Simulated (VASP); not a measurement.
```
Mg2Ge
1.0
    0.00000     3.17985     3.17985
    3.17985     0.00000     3.17985
    3.17985     3.17985     0.00000
Mg Ge
2 1
Direct
  0.25000   0.25000   0.25000
  0.75000   0.75000   0.75000
  0.00000   0.00000   0.00000
```

Level of theory: r2SCAN meta-GGA, VASP's PBE PAW potentials (set 64) (plane waves; VASP). Run with 520 eV cut-off, 7×7×7 Γ-centred mesh, tetrahedra with Blöchl corrections, potentials Mg Ge_d.

Question: Give the energies of bands 7 to 12 at the high-symmetry points, in eV from the valence-band maximum.

Answer: 
| band | Γ | X | U | L | W |
|---|---|---|---|---|---|
| 7 | 0.00 | -4.64 | -4.19 | -4.99 | -3.76 |
| 8 | 0.00 | -2.10 | -3.60 | -0.77 | -3.76 |
| 9 | 0.00 | -2.10 | -1.75 | -0.77 | -2.78 |
| 10 | 1.67 | 0.43 | 1.07 | 1.55 | 3.12 |
| 11 | 3.18 | 0.98 | 3.58 | 3.10 | 4.25 |
| 12 | 3.18 | 8.69 | 6.65 | 3.10 | 4.29 |

The gap is indirect, 0.43 eV, from the valence maximum at Γ to the conduction minimum at X.

Measured: gap 0.74 eV (computed value off by -0.31 eV), as given by Byungki Ryu et al., Journal of the Korean Physical Society (2019), arXiv:1905.06140.

The compound is Mg2Ge in the antifluorite structure. It was relaxed first.
